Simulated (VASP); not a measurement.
# SrMg (P-6m2) in VASP: a series of runs

SrMg is run at these levels: BLYP, LDA, PBEsol; tasks: single point.

Everything below comes from runs of VASP 6.6.1. Logs are shortened: lines on timing, memory, paths and dates and some standing lists are left out, and cuts for length are marked.

## (1) The cell of the first run

The structure is hexagonal, space group P-6m2 (No. 187). The conventional cell has a = 4.052 Å, b = 4.052 Å, c = 5.589 Å, α = 90.00°, β = 90.00°, γ = 120.00°. Sr (site symmetry -6m2) has 6 Mg at 3.64 Å and 6 Sr at 4.05 Å within 4.8 Å. Mg (site symmetry -6m2) has 6 Sr at 3.64 Å and 6 Mg at 4.05 Å within 4.8 Å.

## (2) Single point, BLYP

The input, INCAR:

```
SYSTEM = SrMg
PREC = Accurate
ENCUT = 520
EDIFF = 1E-6
ISMEAR = -1
SIGMA = 0.15
LREAL = .FALSE.
LASPH = .TRUE.
NELM = 60
ALGO = Normal
ISIF = 2
LWAVE = .FALSE.
LCHARG = .FALSE.
GGA = B5
ALDAX = 1.0
AGGAX = 1.0
AGGAC = 1.0
ALDAC = 0.0
NBANDS = 13
```

The input, KPOINTS:

```
regular mesh
0
G
  6 6 4
  0 0 0
```

The input, POSCAR:

```
SrMg
1.0
    4.0516740000      0.0000000000      0.0000000000
   -2.0258370000      3.5088530000      0.0000000000
    0.0000000000      0.0000000000      5.5893800000
Sr Mg
1 1
Direct
    0.0000000000      0.0000000000      0.0000000000
    0.6666666667      0.3333333333      0.5000000000
```

Potentials or basis: VASP PAW PBE potentials, release 64 (Sr_sv, Mg).

Launch:

```sh
$ cat potpaw_PBE.64/Sr_sv/POTCAR potpaw_PBE.64/Mg/POTCAR > POTCAR
$ mpirun -np 1 vasp_std > vasp.out
```

OUTCAR:

```text
SYSTEM = SrMg
   PREC = Accurate
   ENCUT = 520
   EDIFF = 1E-6
   ISMEAR = -1
   LREAL = .FALSE.
   LASPH = .TRUE.
   NELM = 60
   ISIF = 2
   GGA = B5

 ion  position               nearest neighbor table
   1  0.000  0.000  0.000-   2 3.64   2 3.64   2 3.64   2 3.64   2 3.64   2 3.64
   2  0.667  0.333  0.500-   1 3.64   1 3.64   1 3.64   1 3.64   1 3.64   1 3.64

  LATTYP: Found a hexagonal cell.
 ALAT       =     4.0516740000
 C/A-ratio  =     1.3795236241

  Lattice vectors:

 A1 = (   4.0516740000,   0.0000000000,   0.0000000000)
 A2 = (  -2.0258370000,   3.5088530000,   0.0000000000)
 A3 = (   0.0000000000,   0.0000000000,   5.5893800000)

Analysis of symmetry for initial positions (statically):
=====================================================================
 Subroutine PRICEL returns:
 Original cell was already a primitive cell.

 Routine SETGRP: Setting up the symmetry group for a
 hexagonal supercell.

 Subroutine GETGRP returns: Found 12 space group operations
 (whereof 12 operations were pure point group operations)
 out of a pool of 24 trial point group operations.

The static configuration has the point symmetry D_3h.

Analysis of symmetry for dynamics (positions and initial velocities):
=====================================================================
 Subroutine PRICEL returns:
 Original cell was already a primitive cell.

 Routine SETGRP: Setting up the symmetry group for a
 hexagonal supercell.

 Subroutine GETGRP returns: Found 12 space group operations
 (whereof 12 operations were pure point group operations)
 out of a pool of 24 trial point group operations.

The dynamic configuration has the point symmetry D_3h.

 Subroutine INISYM returns: Found 12 space group operations
 (whereof 12 operations are pure point group operations),
 and found     1 'primitive' translations

----------------------------------------------------------------------------------------

                                     Primitive cell

  volume of cell :      79.4627

  direct lattice vectors                    reciprocal lattice vectors
     4.051674000  0.000000000  0.000000000     0.246811565  0.142496708  0.000000000
    -2.025837000  3.508853000  0.000000000     0.000000000  0.284993415  0.000000000
     0.000000000  0.000000000  5.589380000     0.000000000  0.000000000  0.178910720

  length of vectors
     4.051674000  4.051674336  5.589380000     0.284993439  0.284993415  0.178910720

  position of ions in fractional coordinates (direct lattice)
     0.000000000  0.000000000  0.000000000
     0.666666667  0.333333333  0.500000000

  ion indices of the primitive-cell ions
   primitive index   ion index
                 1           1
                 2           2

----------------------------------------------------------------------------------------

 KPOINTS: regular mesh

Automatic generation of k-mesh.
 Grid dimensions read from file:
 generate k-points for:    6    6    4

 Generating k-lattice:

  Cartesian coordinates                     Fractional coordinates (reciprocal lattice)
     0.041135261  0.023749451  0.000000000     0.166666667 -0.000000000  0.000000000
     0.000000000  0.047498903  0.000000000     0.000000000  0.166666667  0.000000000
     0.000000000  0.000000000  0.044727680     0.000000000  0.000000000  0.250000000

  Length of vectors
     0.047498906  0.047498903  0.044727680

  Shift w.r.t. Gamma in fractional coordinates (k-lattice)
     0.000000000  0.000000000  0.000000000

 Subroutine IBZKPT returns following result:
 ===========================================

 Found     21 irreducible k-points:

 Following reciprocal coordinates:
            Coordinates               Weight
  0.000000  0.000000  0.000000      1.000000
  0.166667 -0.000000  0.000000      6.000000
  0.333333 -0.000000  0.000000      6.000000
  0.500000 -0.000000  0.000000      3.000000
  0.166667  0.166667  0.000000      6.000000
  0.333333  0.166667  0.000000     12.000000
[... 13 lines left out ...]
  0.333333  0.166667  0.500000     12.000000
  0.333333  0.333333  0.500000      2.000000
   k-points           NKPTS =     21   k-points in BZ     NKDIM =     21   number of bands    NBANDS=     13
   number of dos      NEDOS =    301   number of ions     NIONS =      2
   total plane-waves  NPLWV =  37800
   dimension x,y,z NGX =    30 NGY =   30 NGZ =   42
   dimension x,y,z NGXF=    60 NGYF=   60 NGZF=   84
   ions per type =               1   1
   NGX,Y,Z   is equivalent  to a cutoff of  12.31, 12.31, 12.49 a.u.
   NGXF,Y,Z  is equivalent  to a cutoff of  24.62, 24.62, 24.98 a.u.
 SYSTEM =  SrMg
   PREC   = accura    normal or accurate (medium, high low for compatibility)
   ISTART =      0    job   : 0-new  1-cont  2-samecut
   ICHARG =      2    charge: 1-file 2-atom 10-const
   ISPIN  =      1    spin polarized calculation?
   LNONCOLLINEAR =      F non collinear calculations
   LSORBIT =      F    spin-orbit coupling
   LASPH  =      T    aspherical Exc in radial PAW
   ENCUT  =  520.0 eV  38.22 Ry    6.18 a.u.   7.53  7.53 10.39*2*pi/ulx,y,z
   NELM   =     60;   NELMIN=  2; NELMDL= -5     # of ELM steps
   EDIFF  = 0.1E-05   stopping-criterion for ELM
   LREAL  =      F    real-space projection
   EDIFFG = 0.1E-04   stopping-criterion for IOM
   NSW    =      0    number of steps for IOM
   IBRION =     -1    ionic relax: 0-MD 1-quasi-New 2-CG
   NFREE  =      0    steps in history (QN), initial steepest desc. (CG)
   ISIF   =      2    stress and relaxation
   ISYM   =      2    0-nonsym 1-usesym 2-fastsym
   POTIM  = 0.5000    time-step for ionic-motion
   TEBEG  =    0.0;   TEEND  =   0.0 temperature during run
   PSTRESS=    0.0 pullay stress
   NELECT =      12.0000    total number of electrons
   NUPDOWN=      -1.0000    fix difference up-down
   EMIN   =  10.00;   EMAX   =-10.00  energy-range for DOS
   EFERMI =   0.00;   METHOD = LEGACY
   ISMEAR =    -1;   SIGMA  =   0.15  broadening in eV -4-tet -1-fermi 0-gaus
   EFERMI_NEDOS =   21; number of points for ismear=-14 and -15
   IALGO  =     38    algorithm
   IMIX   =      4    mixing-type and parameters
     AMIX     =   0.40;   BMIX     =  1.00
     AMIX_MAG =   1.60;   BMIX_MAG =  1.00
  volume/ion in A,a.u.               =      39.73       268.12
  Fermi-wavevector in a.u.,A,eV,Ry     =   0.871795  1.647453 10.340778  0.760026
  Thomas-Fermi vector in A             =   1.990953
   LORBIT       =      0    0 simple, 1 ext, 2 COOP (PROOUT), +10 PAW based schemes
   GGA     = B5    functional components
   LHFCALC =     F    Hartree Fock is set to
   AEXX    =    0.0000 exact exchange contribution
   IVDW    =     0    specifies the selected vdW correction
   LEPSILON=     F    determine dielectric tensor
   LRPA    =     F    only Hartree local field effects (RPA)
 non-spin polarized calculation
  energy-cutoff  :      520.00
  volume of cell :       79.46
 maximum number of plane-waves:      2163
   NGX = 15   NGY = 15   NGZ = 21

 number of electron      12.0000000 magnetization

 Free energy of the ion-electron system (eV)
  ---------------------------------------------------
  ext. energy  EPLUGINS =         0.00000000
  ---------------------------------------------------
  free energy    TOTEN  =        -1.63385168 eV

  energy without entropy =       -1.50460592  energy(sigma->0) =       -1.56922880

 E-fermi :   2.1000     XC(G=0):  -7.1741

 val. band max:        2.0917485440   @ k =   0.1667  -0.0000   0.0000
 cond. band min:       2.2306241893   @ k =   0.3333   0.3333   0.5000
 fundamental gap:      0.1388756453
 Fermi energy:         2.1000121895

 k-point     1 :       0.0000    0.0000    0.0000
  band No.  band energies     occupation
      1     -34.2240      2.00000
      2     -16.3012      2.00000
      3     -16.1687      2.00000
      4     -16.1687      2.00000
      5      -2.5548      2.00000
      6       1.6744      1.88932
      7       2.6077      0.06555
      8       4.5809      0.00000
      9       4.5809      0.00000
     10       6.2574      0.00000
     11       6.2574      0.00000
     12       7.7340      0.00000
     13       9.1181      0.00000

 k-point     2 :       0.1667   -0.0000    0.0000
  band No.  band energies     occupation
      1     -34.2192      2.00000
      2     -16.2914      2.00000
      3     -16.2343      2.00000
      4     -16.1839      2.00000
      5      -2.1771      2.00000
      6       2.0917      1.02754
      7       2.5431      0.09909
      8       3.8033      0.00002
      9       4.9626      0.00000
     10       6.0282      0.00000
     11       6.2931      0.00000
     12       6.5944      0.00000
     13       8.1729      0.00000

 k-point     3 :       0.3333   -0.0000    0.0000
  band No.  band energies     occupation
      1     -34.2095      2.00000
      2     -16.3621      2.00000
      3     -16.2718      2.00000
      4     -16.2140      2.00000
      5      -1.1286      2.00000
      6       2.3064      0.40334
      7       2.4445      0.18285
      8       2.9137      0.00877
      9       5.3327      0.00000
     10       5.6420      0.00000
     11       5.8537      0.00000
     12       6.1375      0.00000
     13       7.4802      0.00000
[... 257 lines left out ...]
 k-point    20 :       0.3333    0.1667    0.5000
  band No.  band energies     occupation
      1     -34.2046      2.00000
      2     -16.3911      2.00000
      3     -16.2677      2.00000
      4     -16.2623      2.00000
      5       0.1410      2.00000
      6       1.6768      1.88761
      7       2.2453      0.55044
      8       2.9724      0.00594
      9       3.6809      0.00005
     10       4.9015      0.00000
     11       6.9615      0.00000
     12       7.0042      0.00000
     13       7.7355      0.00000

 k-point    21 :       0.3333    0.3333    0.5000
  band No.  band energies     occupation
      1     -34.2022      2.00000
      2     -16.3483      2.00000
      3     -16.3450      2.00000
      4     -16.2625      2.00000
      5       0.7837      1.99969
      6       1.8622      1.65992
      7       2.2306      0.59020
      8       2.8319      0.01509
      9       3.1642      0.00166
     10       4.5158      0.00000
     11       6.8441      0.00000
     12       7.1562      0.00000
     13       7.2898      0.00000

------------------------ aborting loop because EDIFF is reached ----------------------------------------

  FORCE on cell =-STRESS in cart. coord.  units (eV):
  Direction    XX          YY          ZZ          XY          YZ          ZX
  --------------------------------------------------------------------------------------
  -------------------------------------------------------------------------------------
  Total        0.5888384      0.5888385      0.0907686      0.0000000      0.0000000      0.0000000
  in kB       11.8725332     11.8725358      1.8301340      0.0000000      0.0000000      0.0000000
  external PRESSURE =       8.5250677 kB  Pullay stress =       0.0000000 kB

 VOLUME and BASIS-vectors are now :
 -----------------------------------------------------------------------------
  energy-cutoff  :      520.00
  volume of cell :       79.46
      direct lattice vectors                 reciprocal lattice vectors
     4.051674000  0.000000000  0.000000000     0.246811565  0.142496708  0.000000000
    -2.025837000  3.508853000  0.000000000     0.000000000  0.284993415  0.000000000
     0.000000000  0.000000000  5.589380000     0.000000000  0.000000000  0.178910720

 POSITION                                       TOTAL-FORCE (eV/Angst)
 -----------------------------------------------------------------------------------
      0.00000      0.00000      0.00000         0.000000      0.000000      0.000000
      2.02584      1.16962      2.79469        -0.000000     -0.000000      0.000000
 -----------------------------------------------------------------------------------
    total drift:                               -0.000000      0.000000     -0.000000

  FREE ENERGIE OF THE ION-ELECTRON SYSTEM (eV)
  ---------------------------------------------------
  free  energy   TOTEN  =        -1.6338516762 eV

  energy  without entropy=       -1.5046059180  energy(sigma->0) =       -1.56922880
```

Run time: 28 s. Hardware: 1 thread of Intel Xeon Platinum 8259CL at 2.50GHz (Skylake/Cascade Lake), shared host; peak memory 0.19 GiB.

Results:

```yaml
Free_energy: -1.6339 eV
Pressure: 0.9 GPa
Band_gap_on_the_k_mesh: zero (band 6 reaches 2.50 eV, above the bottom of band 7 at 1.76 eV)
```

Caveat: the PAW data sets were made with another functional, which shifts forces and pressure a little.

(Continued in part 2 of 2.)
